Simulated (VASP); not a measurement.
# Li3Au (Fm-3m) in VASP: single point with PBEsol

Aim: the single point of Li3Au with PBEsol.

Program: VASP 6.6.1. These are calculated values, not measurements. Logs are shortened: lines on timing, memory, paths and dates and some standing lists are left out, and cuts for length are marked.

## Step 1: The cell of the first run

Symmetry: Fm-3m, No. 225, cubic system. Conventional cell: a = 6.302 Å, b = 6.302 Å, c = 6.302 Å, α = 90.00°, β = 90.00°, γ = 90.00°. Within 3.6 Å of Li (site symmetry -43m) lie 10 Li at 2.73 to 3.15 Å and 4 Au at 2.73 Å. Within 3.6 Å of Li (site symmetry m-3m) lie 8 Li at 2.73 Å and 6 Au at 3.15 Å. Au (site symmetry m-3m) has 14 Li at 2.73 to 3.15 Å within 3.6 Å.

## Step 2: Single point, PBEsol

File INCAR:

```
SYSTEM = Li3Au
PREC = Accurate
ENCUT = 750
EDIFF = 1E-6
ISMEAR = -1
SIGMA = 0.15
LREAL = .FALSE.
LASPH = .TRUE.
NELM = 120
ALGO = Normal
ISIF = 2
LWAVE = .FALSE.
LCHARG = .FALSE.
GGA = PS
NBANDS = 18
GGA_COMPAT = .FALSE.
```

File KPOINTS:

```
regular mesh
0
G
  6 6 6
  0 0 0
```

File POSCAR:

```
Li3Au
1.0
    0.0000000000      3.1510000000      3.1510000000
    3.1510000000      0.0000000000      3.1510000000
    3.1510000000      3.1510000000      0.0000000000
Li Au
3 1
Direct
    0.2500000000      0.2500000000      0.2500000000
    0.7500000000      0.7500000000      0.7500000000
    0.5000000000      0.5000000000      0.5000000000
    0.0000000000      0.0000000000      0.0000000000
```

Potentials or basis: VASP PAW PBE potentials, release 64 (Li_sv, Au).

Command:

```console
cat potpaw_PBE.64/Li_sv/POTCAR potpaw_PBE.64/Au/POTCAR > POTCAR
mpirun -np 1 vasp_std > vasp.out
```

OUTCAR:

```text
SYSTEM = Li3Au
   PREC = Accurate
   ENCUT = 750
   EDIFF = 1E-6
   ISMEAR = -1
   LREAL = .FALSE.
   LASPH = .TRUE.
   NELM = 120
   ISIF = 2
   GGA = PS

 ion  position               nearest neighbor table
   1  0.250  0.250  0.250-   4 2.73   4 2.73   4 2.73   4 2.73
   2  0.750  0.750  0.750-   4 2.73   4 2.73   4 2.73   4 2.73
   3  0.500  0.500  0.500-
   4  0.000  0.000  0.000-   2 2.73   2 2.73   2 2.73   1 2.73   2 2.73   1 2.73   1 2.73   1 2.73

  LATTYP: Found a face centered cubic cell.
 ALAT       =     6.3020000000

  Lattice vectors:

 A1 = (   0.0000000000,   3.1510000000,   3.1510000000)
 A2 = (   3.1510000000,   0.0000000000,   3.1510000000)
 A3 = (   3.1510000000,   3.1510000000,   0.0000000000)

Analysis of symmetry for initial positions (statically):
=====================================================================
 Subroutine PRICEL returns:
 Original cell was already a primitive cell.

 Routine SETGRP: Setting up the symmetry group for a
 face centered cubic supercell.

 Subroutine GETGRP returns: Found 48 space group operations
 (whereof 48 operations were pure point group operations)
 out of a pool of 48 trial point group operations.

The static configuration has the point symmetry O_h .

Analysis of symmetry for dynamics (positions and initial velocities):
=====================================================================
 Subroutine PRICEL returns:
 Original cell was already a primitive cell.

 Routine SETGRP: Setting up the symmetry group for a
 face centered cubic supercell.

 Subroutine GETGRP returns: Found 48 space group operations
 (whereof 48 operations were pure point group operations)
 out of a pool of 48 trial point group operations.

The dynamic configuration has the point symmetry O_h .

 Subroutine INISYM returns: Found 48 space group operations
 (whereof 48 operations are pure point group operations),
 and found     1 'primitive' translations

----------------------------------------------------------------------------------------

                                     Primitive cell

  volume of cell :      62.5713

  direct lattice vectors                    reciprocal lattice vectors
     0.000000000  3.151000000  3.151000000    -0.158679784  0.158679784  0.158679784
     3.151000000  0.000000000  3.151000000     0.158679784 -0.158679784  0.158679784
     3.151000000  3.151000000  0.000000000     0.158679784  0.158679784 -0.158679784

  length of vectors
     4.456186935  4.456186935  4.456186935     0.274841448  0.274841448  0.274841448

  position of ions in fractional coordinates (direct lattice)
     0.250000000  0.250000000  0.250000000
     0.750000000  0.750000000  0.750000000
     0.500000000  0.500000000  0.500000000
     0.000000000  0.000000000  0.000000000

  ion indices of the primitive-cell ions
   primitive index   ion index
                 1           1
                 2           2
                 3           3
                 4           4

----------------------------------------------------------------------------------------

 KPOINTS: regular mesh

Automatic generation of k-mesh.
 Grid dimensions read from file:
 generate k-points for:    6    6    6

 Generating k-lattice:

  Cartesian coordinates                     Fractional coordinates (reciprocal lattice)
    -0.026446631  0.026446631  0.026446631     0.166666667  0.000000000  0.000000000
     0.026446631 -0.026446631  0.026446631     0.000000000  0.166666667  0.000000000
     0.026446631  0.026446631 -0.026446631     0.000000000  0.000000000  0.166666667

  Length of vectors
     0.045806908  0.045806908  0.045806908

  Shift w.r.t. Gamma in fractional coordinates (k-lattice)
     0.000000000  0.000000000  0.000000000

 Subroutine IBZKPT returns following result:
 ===========================================

 Found     16 irreducible k-points:

 Following reciprocal coordinates:
            Coordinates               Weight
  0.000000  0.000000  0.000000      1.000000
  0.166667  0.000000  0.000000      8.000000
  0.333333  0.000000  0.000000      8.000000
  0.500000  0.000000  0.000000      4.000000
  0.166667  0.166667  0.000000      6.000000
  0.333333  0.166667  0.000000     24.000000
[... 8 lines left out ...]
 -0.333333  0.333333  0.166667     24.000000
 -0.333333  0.500000  0.166667     12.000000
   k-points           NKPTS =     16   k-points in BZ     NKDIM =     16   number of bands    NBANDS=     18
   number of dos      NEDOS =    301   number of ions     NIONS =      4
   total plane-waves  NPLWV =  64000
   dimension x,y,z NGX =    40 NGY =   40 NGZ =   40
   dimension x,y,z NGXF=    80 NGYF=   80 NGZF=   80
   ions per type =               3   1
   NGX,Y,Z   is equivalent  to a cutoff of  14.92, 14.92, 14.92 a.u.
   NGXF,Y,Z  is equivalent  to a cutoff of  29.85, 29.85, 29.85 a.u.
 SYSTEM =  Li3Au
   PREC   = accura    normal or accurate (medium, high low for compatibility)
   ISTART =      0    job   : 0-new  1-cont  2-samecut
   ICHARG =      2    charge: 1-file 2-atom 10-const
   ISPIN  =      1    spin polarized calculation?
   LNONCOLLINEAR =      F non collinear calculations
   LSORBIT =      F    spin-orbit coupling
   LASPH  =      T    aspherical Exc in radial PAW
   ENCUT  =  750.0 eV  55.12 Ry    7.42 a.u.   9.95  9.95  9.95*2*pi/ulx,y,z
   NELM   =    120;   NELMIN=  2; NELMDL= -5     # of ELM steps
   EDIFF  = 0.1E-05   stopping-criterion for ELM
   LREAL  =      F    real-space projection
   EDIFFG = 0.1E-04   stopping-criterion for IOM
   NSW    =      0    number of steps for IOM
   IBRION =     -1    ionic relax: 0-MD 1-quasi-New 2-CG
   NFREE  =      0    steps in history (QN), initial steepest desc. (CG)
   ISIF   =      2    stress and relaxation
   ISYM   =      2    0-nonsym 1-usesym 2-fastsym
   POTIM  = 0.5000    time-step for ionic-motion
   TEBEG  =    0.0;   TEEND  =   0.0 temperature during run
   PSTRESS=    0.0 pullay stress
   NELECT =      20.0000    total number of electrons
   NUPDOWN=      -1.0000    fix difference up-down
   EMIN   =  10.00;   EMAX   =-10.00  energy-range for DOS
   EFERMI =   0.00;   METHOD = LEGACY
   ISMEAR =    -1;   SIGMA  =   0.15  broadening in eV -4-tet -1-fermi 0-gaus
   EFERMI_NEDOS =   21; number of points for ismear=-14 and -15
   IALGO  =     38    algorithm
   IMIX   =      4    mixing-type and parameters
     AMIX     =   0.40;   BMIX     =  1.00
     AMIX_MAG =   1.60;   BMIX_MAG =  1.00
  volume/ion in A,a.u.               =      15.64       105.56
  Fermi-wavevector in a.u.,A,eV,Ry     =   1.119334  2.115235 17.046862  1.252909
  Thomas-Fermi vector in A             =   2.255972
   LORBIT       =      0    0 simple, 1 ext, 2 COOP (PROOUT), +10 PAW based schemes
   GGA     = PS    functional components
   LHFCALC =     F    Hartree Fock is set to
   AEXX    =    0.0000 exact exchange contribution
   IVDW    =     0    specifies the selected vdW correction
   LEPSILON=     F    determine dielectric tensor
   LRPA    =     F    only Hartree local field effects (RPA)
 non-spin polarized calculation
  energy-cutoff  :      750.00
  volume of cell :       62.57
 maximum number of plane-waves:      2954
   NGX = 19   NGY = 19   NGZ = 19

 number of electron      19.9999995 magnetization

 Free energy of the ion-electron system (eV)
  ---------------------------------------------------
  ext. energy  EPLUGINS =         0.00000000
  ---------------------------------------------------
  free energy    TOTEN  =       -11.32997041 eV

  energy without entropy =      -11.21423885  energy(sigma->0) =      -11.27210463

 E-fermi :   3.5409     XC(G=0):  -9.1845

 val. band max:        3.2449100254   @ k =  -0.3333   0.5000   0.1667
 cond. band min:       3.5655708974   @ k =  -0.3333   0.5000   0.1667
 fundamental gap:      0.3206608719
 Fermi energy:         3.5408734475

 k-point     1 :       0.0000    0.0000    0.0000
  band No.  band energies     occupation
      1     -42.2274      2.00000
      2     -41.6443      2.00000
      3     -41.6307      2.00000
      4      -2.4474      2.00000
      5      -0.9397      2.00000
      6      -0.9397      2.00000
[... 10 lines left out ...]
     17      10.2365      0.00000
     18      10.2365      0.00000

 k-point     2 :       0.1667    0.0000    0.0000
  band No.  band energies     occupation
      1     -42.2271      2.00000
      2     -41.6436      2.00000
      3     -41.6316      2.00000
      4      -2.2063      2.00000
      5      -0.9126      2.00000
      6      -0.8936      2.00000
[... 10 lines left out ...]
     17      10.3688      0.00000
     18      10.3754      0.00000

 k-point     3 :       0.3333    0.0000    0.0000
  band No.  band energies     occupation
      1     -42.2264      2.00000
      2     -41.6413      2.00000
      3     -41.6344      2.00000
      4      -1.6598      2.00000
      5      -0.8776      2.00000
      6      -0.8776      2.00000
[... 10 lines left out ...]
     17      12.2018      0.00000
     18      12.2018      0.00000

 k-point     4 :       0.5000    0.0000    0.0000
  band No.  band energies     occupation
      1     -42.2260      2.00000
      2     -41.6383      2.00000
      3     -41.6376      2.00000
      4      -1.4346      2.00000
      5      -0.9032      2.00000
      6      -0.9032      2.00000
[... 207 lines left out ...]
      4      -1.1998      2.00000
      5      -0.8842      2.00000
      6      -0.8554      2.00000
[... 10 lines left out ...]
     17      12.8540      0.00000
     18      14.5010      0.00000

 k-point    15 :      -0.3333    0.3333    0.1667
  band No.  band energies     occupation
      1     -42.2257      2.00000
      2     -41.6381      2.00000
      3     -41.6380      2.00000
      4      -0.9881      2.00000
      5      -0.9339      2.00000
      6      -0.6916      2.00000
[... 10 lines left out ...]
     17      13.0112      0.00000
     18      14.1542      0.00000

 k-point    16 :      -0.3333    0.5000    0.1667
  band No.  band energies     occupation
      1     -42.2256      2.00000
      2     -41.6393      2.00000
      3     -41.6369      2.00000
      4      -1.1042      2.00000
      5      -0.8475      2.00000
      6      -0.6249      2.00000
[... 10 lines left out ...]
     17      14.2945      0.00000
     18      14.8477      0.00000

------------------------ aborting loop because EDIFF is reached ----------------------------------------

  FORCE on cell =-STRESS in cart. coord.  units (eV):
  Direction    XX          YY          ZZ          XY          YZ          ZX
  --------------------------------------------------------------------------------------
  -------------------------------------------------------------------------------------
  Total       -0.5592913     -0.5592913     -0.5592913      0.0000000      0.0000000      0.0000000
  in kB      -14.3210021    -14.3210021    -14.3210021      0.0000000      0.0000000      0.0000000
  external PRESSURE =     -14.3210021 kB  Pullay stress =       0.0000000 kB

 VOLUME and BASIS-vectors are now :
 -----------------------------------------------------------------------------
  energy-cutoff  :      750.00
  volume of cell :       62.57
      direct lattice vectors                 reciprocal lattice vectors
     0.000000000  3.151000000  3.151000000    -0.158679784  0.158679784  0.158679784
     3.151000000  0.000000000  3.151000000     0.158679784 -0.158679784  0.158679784
     3.151000000  3.151000000  0.000000000     0.158679784  0.158679784 -0.158679784

 POSITION                                       TOTAL-FORCE (eV/Angst)
 -----------------------------------------------------------------------------------
      1.57550      1.57550      1.57550         0.000000     -0.000000     -0.000000
      4.72650      4.72650      4.72650        -0.000000      0.000000      0.000000
      3.15100      3.15100      3.15100        -0.000000      0.000000     -0.000000
      0.00000      0.00000      0.00000        -0.000000      0.000000     -0.000000
 -----------------------------------------------------------------------------------
    total drift:                               -0.000000      0.000000      0.000000

  FREE ENERGIE OF THE ION-ELECTRON SYSTEM (eV)
  ---------------------------------------------------
  free  energy   TOTEN  =       -11.3299704119 eV

  energy  without entropy=      -11.2142388525  energy(sigma->0) =      -11.27210463
```

Run time: 25 s. Hardware: 1 thread of Intel Xeon 8481C, shared host; peak memory 0.25 GiB.

Results:

```yaml
Free_energy: -11.3300 eV
Pressure: -1.4 GPa
Band_gap_on_the_k_mesh: zero (bands 10 and 11 overlap by 4.54 eV)
```

Caveat: the PAW data sets were made with another functional, which shifts forces and pressure a little; spin-orbit coupling is left out, which moves the levels of the heavy elements.

The gap in the log of VASP goes by the Fermi energy; the results here count the filled bands.